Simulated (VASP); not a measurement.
# ZrGeSe (P4/nmm) in VASP: further runs

The runs below take ZrGeSe through single point, with r2SCAN.

Everything below comes from runs of VASP 6.6.1. Logs are shortened: lines on timing, memory, paths and dates and some standing lists are left out, and cuts for length are marked.

## Step 1: The cell of the first run

The structure is tetragonal, space group P4/nmm (No. 129). The conventional cell has a = 3.649 Å, b = 3.649 Å, c = 8.175 Å, α = 90.00°, β = 90.00°, γ = 90.00°. Zr (site symmetry 4mm) has 5 Se at 2.75 to 2.92 Å and 4 Ge at 2.82 Å and 4 Zr at 3.65 Å within 3.7 Å. Ge (site symmetry -4m2) has 4 Ge at 2.58 Å and 4 Zr at 2.82 Å within 3.4 Å. Se (site symmetry 4mm) has 5 Zr at 2.75 to 2.92 Å and 8 Se at 3.25 to 3.65 Å and 4 Ge at 3.60 Å within 3.7 Å.

## Step 2: Single point, r2SCAN (18.14 Å³/atom)

POSCAR reads:

```
ZrGeSe
1.0
    3.6489206922      0.0000000000      0.0000000000
    0.0000000000      3.6489206922      0.0000000000
    0.0000000000      0.0000000000      8.1752899522
Zr Ge Se
2 2 2
Direct
    0.0000000000      0.5000000000      0.2631169633
    0.5000000000      0.0000000000      0.7368830367
    0.0000000000      0.0000000000      0.0000000000
    0.5000000000      0.5000000000      0.0000000000
    0.0000000000      0.5000000000      0.6205431646
    0.5000000000      0.0000000000      0.3794568354
```

INCAR.step1 reads:

```
SYSTEM = ZrGeSe
ALGO = Normal
EDIFF = 1E-4
ENCUT = 520
GGA = PE
ISMEAR = 0
LASPH = .TRUE.
LCHARG = .FALSE.
LREAL = .FALSE.
LWAVE = .TRUE.
NBANDS = 41
NELM = 60
PREC = Accurate
SIGMA = 0.1
```

INCAR.step2 reads:

```
SYSTEM = ZrGeSe
ALGO = Normal
EDIFF = 1E-6
ENCUT = 520
ISIF = 2
ISMEAR = 0
ISTART = 1
LASPH = .TRUE.
LCHARG = .FALSE.
LMIXTAU = .TRUE.
LREAL = .FALSE.
LWAVE = .FALSE.
METAGGA = R2SCAN
NBANDS = 41
NELM = 60
PREC = Accurate
SIGMA = 0.1
```

KPOINTS reads:

```
k-points
0
G
  10 10 4
  0 0 0
```

Potentials or basis: VASP PAW PBE potentials, release 64 (Zr_sv, Ge_d, Se).

The run is started by

```bash
> cat potpaw_PBE.64/Zr_sv/POTCAR potpaw_PBE.64/Ge_d/POTCAR potpaw_PBE.64/Se/POTCAR > POTCAR
> cp INCAR.step1 INCAR
> mpirun -np 1 vasp_std > vasp.out
> cp INCAR.step2 INCAR
> mpirun -np 1 vasp_std > vasp.out
```

OUTCAR:

```text
SYSTEM = ZrGeSe
   EDIFF = 1E-6
   ENCUT = 520
   ISIF = 2
   ISMEAR = 0
   ISTART = 1
   LASPH = .TRUE.
   LREAL = .FALSE.
   METAGGA = R2SCAN
   NELM = 60
   PREC = Accurate

 ion  position               nearest neighbor table
   1  0.000  0.500  0.263-   6 2.75   6 2.75   6 2.75   6 2.75   4 2.82   4 2.82   3 2.82   3 2.82
                             5 2.92
   2  0.500  0.000  0.737-   5 2.75   5 2.75   5 2.75   5 2.75   4 2.82   3 2.82   3 2.82   4 2.82
                             6 2.92
   3  0.000  0.000  0.000-   4 2.58   4 2.58   4 2.58   4 2.58   2 2.82   2 2.82   1 2.82   1 2.82

   4  0.500  0.500  0.000-   3 2.58   3 2.58   3 2.58   3 2.58   2 2.82   1 2.82   1 2.82   2 2.82

   5  0.000  0.500  0.621-   2 2.75   2 2.75   2 2.75   2 2.75   1 2.92
   6  0.500  0.000  0.379-   1 2.75   1 2.75   1 2.75   1 2.75   2 2.92

  LATTYP: Found a simple tetragonal cell.
 ALAT       =     3.6489206922
 C/A-ratio  =     2.2404679745

  Lattice vectors:

 A1 = (   3.6489206922,   0.0000000000,   0.0000000000)
 A2 = (   0.0000000000,   3.6489206922,   0.0000000000)
 A3 = (   0.0000000000,   0.0000000000,   8.1752899522)

Analysis of symmetry for initial positions (statically):
=====================================================================
 Subroutine PRICEL returns:
 Original cell was already a primitive cell.

 Routine SETGRP: Setting up the symmetry group for a
 simple tetragonal supercell.

 Subroutine GETGRP returns: Found 16 space group operations
 (whereof  8 operations were pure point group operations)
 out of a pool of 16 trial point group operations.

The static configuration has the point symmetry D_2d.
 The point group associated with its full space group is D_4h.

Analysis of symmetry for dynamics (positions and initial velocities):
=====================================================================
 Subroutine PRICEL returns:
 Original cell was already a primitive cell.

 Routine SETGRP: Setting up the symmetry group for a
 simple tetragonal supercell.

 Subroutine GETGRP returns: Found 16 space group operations
 (whereof  8 operations were pure point group operations)
 out of a pool of 16 trial point group operations.

The dynamic configuration has the point symmetry D_2d.
 The point group associated with its full space group is D_4h.

 Subroutine INISYM returns: Found 16 space group operations
 (whereof  8 operations are pure point group operations),
 and found     1 'primitive' translations

----------------------------------------------------------------------------------------

                                     Primitive cell

  volume of cell :     108.8509

  direct lattice vectors                    reciprocal lattice vectors
     3.648920692  0.000000000  0.000000000     0.274053641  0.000000000  0.000000000
     0.000000000  3.648920692  0.000000000     0.000000000  0.274053641  0.000000000
     0.000000000  0.000000000  8.175289952     0.000000000  0.000000000  0.122319821

  length of vectors
     3.648920692  3.648920692  8.175289952     0.274053641  0.274053641  0.122319821

  position of ions in fractional coordinates (direct lattice)
     0.000000000  0.500000000  0.263116963
     0.500000000  0.000000000  0.736883037
     0.000000000  0.000000000  0.000000000
     0.500000000  0.500000000  0.000000000
     0.000000000  0.500000000  0.620543165
     0.500000000  0.000000000  0.379456835

  ion indices of the primitive-cell ions
   primitive index   ion index
                 1           1
                 2           2
                 3           3
                 4           4
                 5           5
                 6           6

----------------------------------------------------------------------------------------

 KPOINTS: k-points

Automatic generation of k-mesh.
 Grid dimensions read from file:
 generate k-points for:   10   10    4

 Generating k-lattice:

  Cartesian coordinates                     Fractional coordinates (reciprocal lattice)
     0.027405364  0.000000000  0.000000000     0.100000000  0.000000000  0.000000000
     0.000000000  0.027405364  0.000000000     0.000000000  0.100000000  0.000000000
     0.000000000  0.000000000  0.030579955     0.000000000  0.000000000  0.250000000

  Length of vectors
     0.027405364  0.027405364  0.030579955

  Shift w.r.t. Gamma in fractional coordinates (k-lattice)
     0.000000000  0.000000000  0.000000000

 Subroutine IBZKPT returns following result:
 ===========================================

 Found     63 irreducible k-points:

 Following reciprocal coordinates:
            Coordinates               Weight
  0.000000  0.000000  0.000000      1.000000
  0.100000  0.000000  0.000000      4.000000
  0.200000  0.000000  0.000000      4.000000
  0.300000  0.000000  0.000000      4.000000
  0.400000  0.000000  0.000000      4.000000
  0.500000  0.000000  0.000000      2.000000
[... 16 lines left out ...]
  0.100000  0.000000  0.250000      8.000000
  0.200000  0.000000  0.250000      8.000000
 [... further k-points ...]
   k-points           NKPTS =     63   k-points in BZ     NKDIM =     63   number of bands    NBANDS=     41
   number of dos      NEDOS =    301   number of ions     NIONS =      6
   total plane-waves  NPLWV =  50176
   dimension x,y,z NGX =    28 NGY =   28 NGZ =   64
   dimension x,y,z NGXF=    56 NGYF=   56 NGZF=  128
   ions per type =               2   2   2
   NGX,Y,Z   is equivalent  to a cutoff of  12.76, 12.76, 13.01 a.u.
   NGXF,Y,Z  is equivalent  to a cutoff of  25.51, 25.51, 26.03 a.u.
 SYSTEM =  ZrGeSe
   PREC   = accura    normal or accurate (medium, high low for compatibility)
   ISTART =      1    job   : 0-new  1-cont  2-samecut
   ICHARG =      0    charge: 1-file 2-atom 10-const
   ISPIN  =      1    spin polarized calculation?
   LNONCOLLINEAR =      F non collinear calculations
   LSORBIT =      F    spin-orbit coupling
   LASPH  =      T    aspherical Exc in radial PAW
   ENCUT  =  520.0 eV  38.22 Ry    6.18 a.u.   6.78  6.78 15.20*2*pi/ulx,y,z
   NELM   =     60;   NELMIN=  2; NELMDL=  0     # of ELM steps
   EDIFF  = 0.1E-05   stopping-criterion for ELM
   LREAL  =      F    real-space projection
   EDIFFG = 0.1E-04   stopping-criterion for IOM
   NSW    =      0    number of steps for IOM
   IBRION =     -1    ionic relax: 0-MD 1-quasi-New 2-CG
   NFREE  =      0    steps in history (QN), initial steepest desc. (CG)
   ISIF   =      2    stress and relaxation
   ISYM   =      2    0-nonsym 1-usesym 2-fastsym
   POTIM  = 0.5000    time-step for ionic-motion
   TEBEG  =    0.0;   TEEND  =   0.0 temperature during run
   PSTRESS=    0.0 pullay stress
   NELECT =      64.0000    total number of electrons
   NUPDOWN=      -1.0000    fix difference up-down
   EMIN   =  10.00;   EMAX   =-10.00  energy-range for DOS
   EFERMI =   0.00;   METHOD = LEGACY
   ISMEAR =     0;   SIGMA  =   0.10  broadening in eV -4-tet -1-fermi 0-gaus
   EFERMI_NEDOS =   21; number of points for ismear=-14 and -15
   IALGO  =     38    algorithm
   IMIX   =      4    mixing-type and parameters
     AMIX     =   0.40;   BMIX     =  1.00
     AMIX_MAG =   1.60;   BMIX_MAG =  1.00
  volume/ion in A,a.u.               =      18.14       122.43
  Fermi-wavevector in a.u.,A,eV,Ry     =   1.371484  2.591729 25.592137  1.880969
  Thomas-Fermi vector in A             =   2.497177
   LORBIT       =      0    0 simple, 1 ext, 2 COOP (PROOUT), +10 PAW based schemes
   METAGGA = R2SCAN    functional components
   LHFCALC =     F    Hartree Fock is set to
   AEXX    =    0.0000 exact exchange contribution
   IVDW    =     0    specifies the selected vdW correction
   LEPSILON=     F    determine dielectric tensor
   LRPA    =     F    only Hartree local field effects (RPA)
 non-spin polarized calculation
 Gauss-broadening in eV      SIGMA  =   0.10
  energy-cutoff  :      520.00
  volume of cell :      108.85
 maximum number of plane-waves:      2967
 NGX is ok and might be reduce to    28
   NGX = 13   NGY = 13   NGZ = 31

 number of electron      64.0000022 magnetization

 Free energy of the ion-electron system (eV)
  ---------------------------------------------------
  ext. energy  EPLUGINS =         0.00000000
  ---------------------------------------------------
  free energy    TOTEN  =      -108.78762249 eV

  energy without entropy =     -108.78061371  energy(sigma->0) =     -108.78411810

 E-fermi :   9.2507     XC(G=0): -12.3495

 val. band max:        9.2490178946   @ k =   0.3000   0.1000   0.0000
 cond. band min:       9.2645742614   @ k =   0.4000   0.0000   0.2500
 fundamental gap:      0.0155563668
 Fermi energy:         9.2506711349

 k-point     1 :       0.0000    0.0000    0.0000
  band No.  band energies     occupation
      1     -42.2113      2.00000
      2     -42.2099      2.00000
      3     -19.6418      2.00000
      4     -19.5928      2.00000
      5     -19.5383      2.00000
      6     -19.5383      2.00000
[... 33 lines left out ...]
     40      13.3653      0.00000
     41      13.3653      0.00000

 k-point     2 :       0.1000    0.0000    0.0000
  band No.  band energies     occupation
      1     -42.2102      2.00000
      2     -42.2089      2.00000
      3     -19.6386      2.00000
      4     -19.5916      2.00000
      5     -19.5582      2.00000
      6     -19.5574      2.00000
[... 33 lines left out ...]
     40      12.8996      0.00000
     41      13.3923      0.00000

 k-point     3 :       0.2000    0.0000    0.0000
  band No.  band energies     occupation
      1     -42.2073      2.00000
      2     -42.2062      2.00000
      3     -19.6332      2.00000
      4     -19.6100      2.00000
      5     -19.6050      2.00000
      6     -19.5886      2.00000
[... 875 lines left out ...]
      2     -42.2091      2.00000
      3     -19.6332      2.00000
      4     -19.5974      2.00000
      5     -19.5603      2.00000
      6     -19.5550      2.00000
[... 33 lines left out ...]
     40      13.0796      0.00000
     41      13.1388      0.00000

 k-point    24 :       0.2000    0.0000    0.2500
  band No.  band energies     occupation
      1     -42.2072      2.00000
      2     -42.2063      2.00000
      3     -19.6303      2.00000
      4     -19.6117      2.00000
      5     -19.6029      2.00000
      6     -19.5919      2.00000
[... 33 lines left out ...]
     40      13.0542      0.00000
     41      13.0806      0.00000

 [... further k-points ...]

------------------------ aborting loop because EDIFF is reached ----------------------------------------

  FORCE on cell =-STRESS in cart. coord.  units (eV):
  Direction    XX          YY          ZZ          XY          YZ          ZX
  --------------------------------------------------------------------------------------
  -------------------------------------------------------------------------------------
  Total        5.3887060      5.3887060      5.2852813      0.0000000      0.0000000     -0.0000000
  in kB       79.3164117     79.3164117     77.7941029      0.0000000      0.0000000     -0.0000000
  external PRESSURE =      78.8089754 kB  Pullay stress =       0.0000000 kB

 VOLUME and BASIS-vectors are now :
 -----------------------------------------------------------------------------
  energy-cutoff  :      520.00
  volume of cell :      108.85
      direct lattice vectors                 reciprocal lattice vectors
     3.648920692  0.000000000  0.000000000     0.274053641  0.000000000  0.000000000
     0.000000000  3.648920692  0.000000000     0.000000000  0.274053641  0.000000000
     0.000000000  0.000000000  8.175289952     0.000000000  0.000000000  0.122319821

 POSITION                                       TOTAL-FORCE (eV/Angst)
 -----------------------------------------------------------------------------------
      0.00000      1.82446      2.15106         0.000000      0.000000     -0.000917
      1.82446      0.00000      6.02423        -0.000000      0.000000      0.000917
      0.00000      0.00000      0.00000         0.000000     -0.000000      0.000000
      1.82446      1.82446      0.00000        -0.000000      0.000000      0.000000
      0.00000      1.82446      5.07312         0.000000      0.000000     -0.009838
      1.82446      0.00000      3.10217         0.000000      0.000000      0.009838
 -----------------------------------------------------------------------------------
    total drift:                                0.000000      0.000000      0.000000

  FREE ENERGIE OF THE ION-ELECTRON SYSTEM (eV)
  ---------------------------------------------------
  free  energy   TOTEN  =      -108.7876224850 eV

  energy  without entropy=     -108.7806137133  energy(sigma->0) =     -108.78411810
```

It took 24 min on 1 thread of Intel Xeon 8259CL, shared host; peak memory 0.4 GiB.

What came out:

* Free energy: -108.7876 eV
* Pressure: 7.9 GPa
* Largest force: 0.010 eV/Å
* Band gap on the k mesh: zero (bands 32 and 33 overlap by 0.25 eV)

Forces on the atoms (eV/Å):
```
Zr   0.000  0.000 -0.001
Zr   0.000  0.000  0.001
Ge   0.000  0.000  0.000
Ge   0.000  0.000  0.000
Se   0.000  0.000 -0.010
Se   0.000  0.000  0.010
```

Caveat: the cell stands under pressure; the PAW data sets were made with another functional, which shifts forces and pressure a little.

## Step 3: Single point, r2SCAN (18.72 Å³/atom)

This run uses another cell than the first one, of 18.72 Å³/atom.

POSCAR reads:

```
ZrGeSe
1.0
    3.6853718248      0.0000000000      0.0000000000
    0.0000000000      3.6853718248      0.0000000000
    0.0000000000      0.0000000000      8.2701478031
Zr Ge Se
2 2 2
Direct
    0.0000000000      0.5000000000      0.2621709017
    0.5000000000      0.0000000000      0.7378290983
    0.0000000000      0.0000000000      0.0000000000
    0.5000000000      0.5000000000      0.0000000000
    0.0000000000      0.5000000000      0.6214854422
    0.5000000000      0.0000000000      0.3785145578
```

INCAR.step1 reads:

```
PREC = Accurate
ENCUT = 520
ISMEAR = 0
SIGMA = 0.1
LREAL = False
LASPH = True
NELM = 60
NBANDS = 41
GGA = PE
ALGO = Normal
EDIFF = 1E-4
LWAVE = True
LCHARG = False
```

INCAR.step2 reads:

```
PREC = Accurate
ENCUT = 520
EDIFF = 1E-6
ISMEAR = 0
SIGMA = 0.1
LREAL = False
LASPH = True
NELM = 60
ALGO = Normal
ISIF = 2
LWAVE = False
LCHARG = False
METAGGA = R2SCAN
LMIXTAU = True
NBANDS = 41
ISTART = 1
```

KPOINTS reads:

```
Automatic mesh
0
Gamma
  10 10 4
```

Potentials or basis: VASP PAW PBE potentials, release 64 (Zr_sv, Ge_d, Se).

The run is started by

```bash
> cat potpaw_PBE.64/Zr_sv/POTCAR potpaw_PBE.64/Ge_d/POTCAR potpaw_PBE.64/Se/POTCAR > POTCAR
> cp INCAR.step1 INCAR
> mpirun -np 1 vasp_std > vasp.out
> cp INCAR.step2 INCAR
> mpirun -np 1 vasp_std > vasp.out
```

Run time: 25 min. Hardware: 1 thread of Intel Xeon 8259CL, shared host; peak memory 0.41 GiB.

It converged, with:

```
Free energy            : -108.9116 eV
Pressure               : 3.6 GPa
Largest force          : 0.006 eV/Å
Band gap on the k mesh : zero (bands 32 and 33 overlap by 0.28 eV)
```

Forces in eV/Å, atoms in the order of the input:
```
Zr   0.000  0.000 -0.006
Zr   0.000  0.000  0.006
Ge   0.000  0.000  0.000
Ge   0.000  0.000  0.000
Se   0.000  0.000 -0.002
Se   0.000  0.000  0.002
```

Levels at points of the mesh, in eV from the Fermi level:
```
           k point  band 29  band 30  band 31  band 32  band 33  band 34  band 35  band 36
(0.00, 0.00, 0.00)    -2.37    -2.07    -2.07    -1.05    -0.10     0.34     1.17     1.29
(0.50, 0.00, 0.00)    -2.11    -2.11    -0.75    -0.75     0.56     0.56     2.05     2.05
(0.50, 0.50, 0.00)    -4.02    -4.02    -2.55    -2.55     2.79     2.79     2.88     2.88
(0.00, 0.00, 0.50)    -2.99    -2.56    -2.00    -2.00     0.29     0.90     1.20     1.27
(0.50, 0.00, 0.50)    -1.94    -1.94    -0.50    -0.50     0.71     0.71     1.88     1.88
(0.50, 0.50, 0.50)    -3.74    -3.74    -2.55    -2.55     1.51     1.51     2.79     2.79
```

Caveat: the cell stands under pressure; the PAW data sets were made with another functional, which shifts forces and pressure a little.

## Step 4: Single point, r2SCAN

This run uses another cell than the first one, of 19.30 Å³/atom.

POSCAR reads:

```
ZrGeSe
1.0
    3.7176730575      0.0000000000      0.0000000000
    0.0000000000      3.7176730575      0.0000000000
    0.0000000000      0.0000000000      8.3784131372
Zr Ge Se
2 2 2
Direct
    0.0000000000      0.5000000000      0.2606814739
    0.5000000000      0.0000000000      0.7393185261
    0.0000000000      0.0000000000      0.0000000000
    0.5000000000      0.5000000000      0.0000000000
    0.0000000000      0.5000000000      0.6229182971
    0.5000000000      0.0000000000      0.3770817029
```

INCAR.step1 reads:

```
PREC = Accurate
ENCUT = 520
ISMEAR = 0
SIGMA = 0.1
LREAL = F
LASPH = T
NELM = 100
NBANDS = 41
GGA = PE
ALGO = Normal
EDIFF = 1E-4
LWAVE = T
LCHARG = F
```

INCAR.step2 reads:

```
PREC = Accurate
ENCUT = 520
EDIFF = 1E-7
ISMEAR = 0
SIGMA = 0.1
LREAL = F
LASPH = T
NELM = 100
ALGO = Normal
ISIF = 2
LWAVE = F
LCHARG = F
METAGGA = R2SCAN
LMIXTAU = T
NBANDS = 41
ISTART = 1
```

KPOINTS reads:

```
regular mesh
0
Gamma
  10 10 4
```

The run is started by

```bash
> cat potpaw_PBE.64/Zr_sv/POTCAR potpaw_PBE.64/Ge_d/POTCAR potpaw_PBE.64/Se/POTCAR > POTCAR
> cp INCAR.step1 INCAR
> mpirun -np 1 vasp_std > vasp.out
> cp INCAR.step2 INCAR
> mpirun -np 1 vasp_std > vasp.out
```

It took 14 min on 1 thread of Intel Xeon Platinum 8275CL at 3.00GHz (Skylake/Cascade Lake), shared host; peak memory 0.41 GiB.

Results (log left out):

```
Free energy            : -108.9503 eV
Pressure               : 0.0 GPa
Band gap on the k mesh : zero (bands 32 and 33 overlap by 0.29 eV)
```

Levels at points of the mesh, in eV from the Fermi level:
| k point | band 28 | band 29 | band 30 | band 31 | band 32 | band 33 | band 34 | band 35 | band 36 | band 37 |
| --- | --- | --- | --- | --- | --- | --- | --- | --- | --- | --- |
| (0.00, 0.00, 0.00) | -2.89 | -2.28 | -2.08 | -2.08 | -1.08 | -0.11 | 0.39 | 1.16 | 1.28 | 1.28 |
| (0.50, 0.00, 0.00) | -3.45 | -2.07 | -2.07 | -0.71 | -0.71 | 0.50 | 0.50 | 2.01 | 2.01 | 2.75 |
| (0.50, 0.50, 0.00) | -4.25 | -3.99 | -3.99 | -2.47 | -2.47 | 2.69 | 2.69 | 2.76 | 2.76 | 3.08 |
| (0.00, 0.00, 0.50) | -3.03 | -2.94 | -2.44 | -2.01 | -2.01 | 0.23 | 0.90 | 1.19 | 1.25 | 1.50 |
| (0.50, 0.00, 0.50) | -3.88 | -1.86 | -1.86 | -0.49 | -0.49 | 0.65 | 0.65 | 1.90 | 1.90 | 2.43 |
| (0.50, 0.50, 0.50) | -3.98 | -3.62 | -3.62 | -2.48 | -2.48 | 1.45 | 1.45 | 2.69 | 2.69 | 2.96 |

Caveat: the PAW data sets were made with another functional, which shifts forces and pressure a little.

## Step 5: The runs side by side

| cell | gap on the mesh (eV) | pressure (GPa) | largest force (eV/Å) |
| --- | --- | --- | --- |
| a = 3.649, b = 3.649, c = 8.175 Å, 6 atoms, atomic positions A | none | 7.9 | 0.01 |
| a = 3.685, b = 3.685, c = 8.270 Å, 6 atoms, atomic positions B | none | 3.6 | 0.01 |
| a = 3.718, b = 3.718, c = 8.378 Å, 6 atoms, atomic positions C | none | 0.0 | - |

Alike in all rows: task single point; level r2SCAN; potentials or basis VASP PAW PBE potentials, release 64 (Zr_sv, Ge_d, Se); no spin polarisation; k mesh 10 × 10 × 4; cutoff (eV) 520; smearing gaussian 0.1 eV.

Caveats: the PAW data sets were made with another functional, which shifts forces and pressure a little; the cell stands under pressure (at least some runs).

Absolute energies hang on the potentials; compare differences alone.
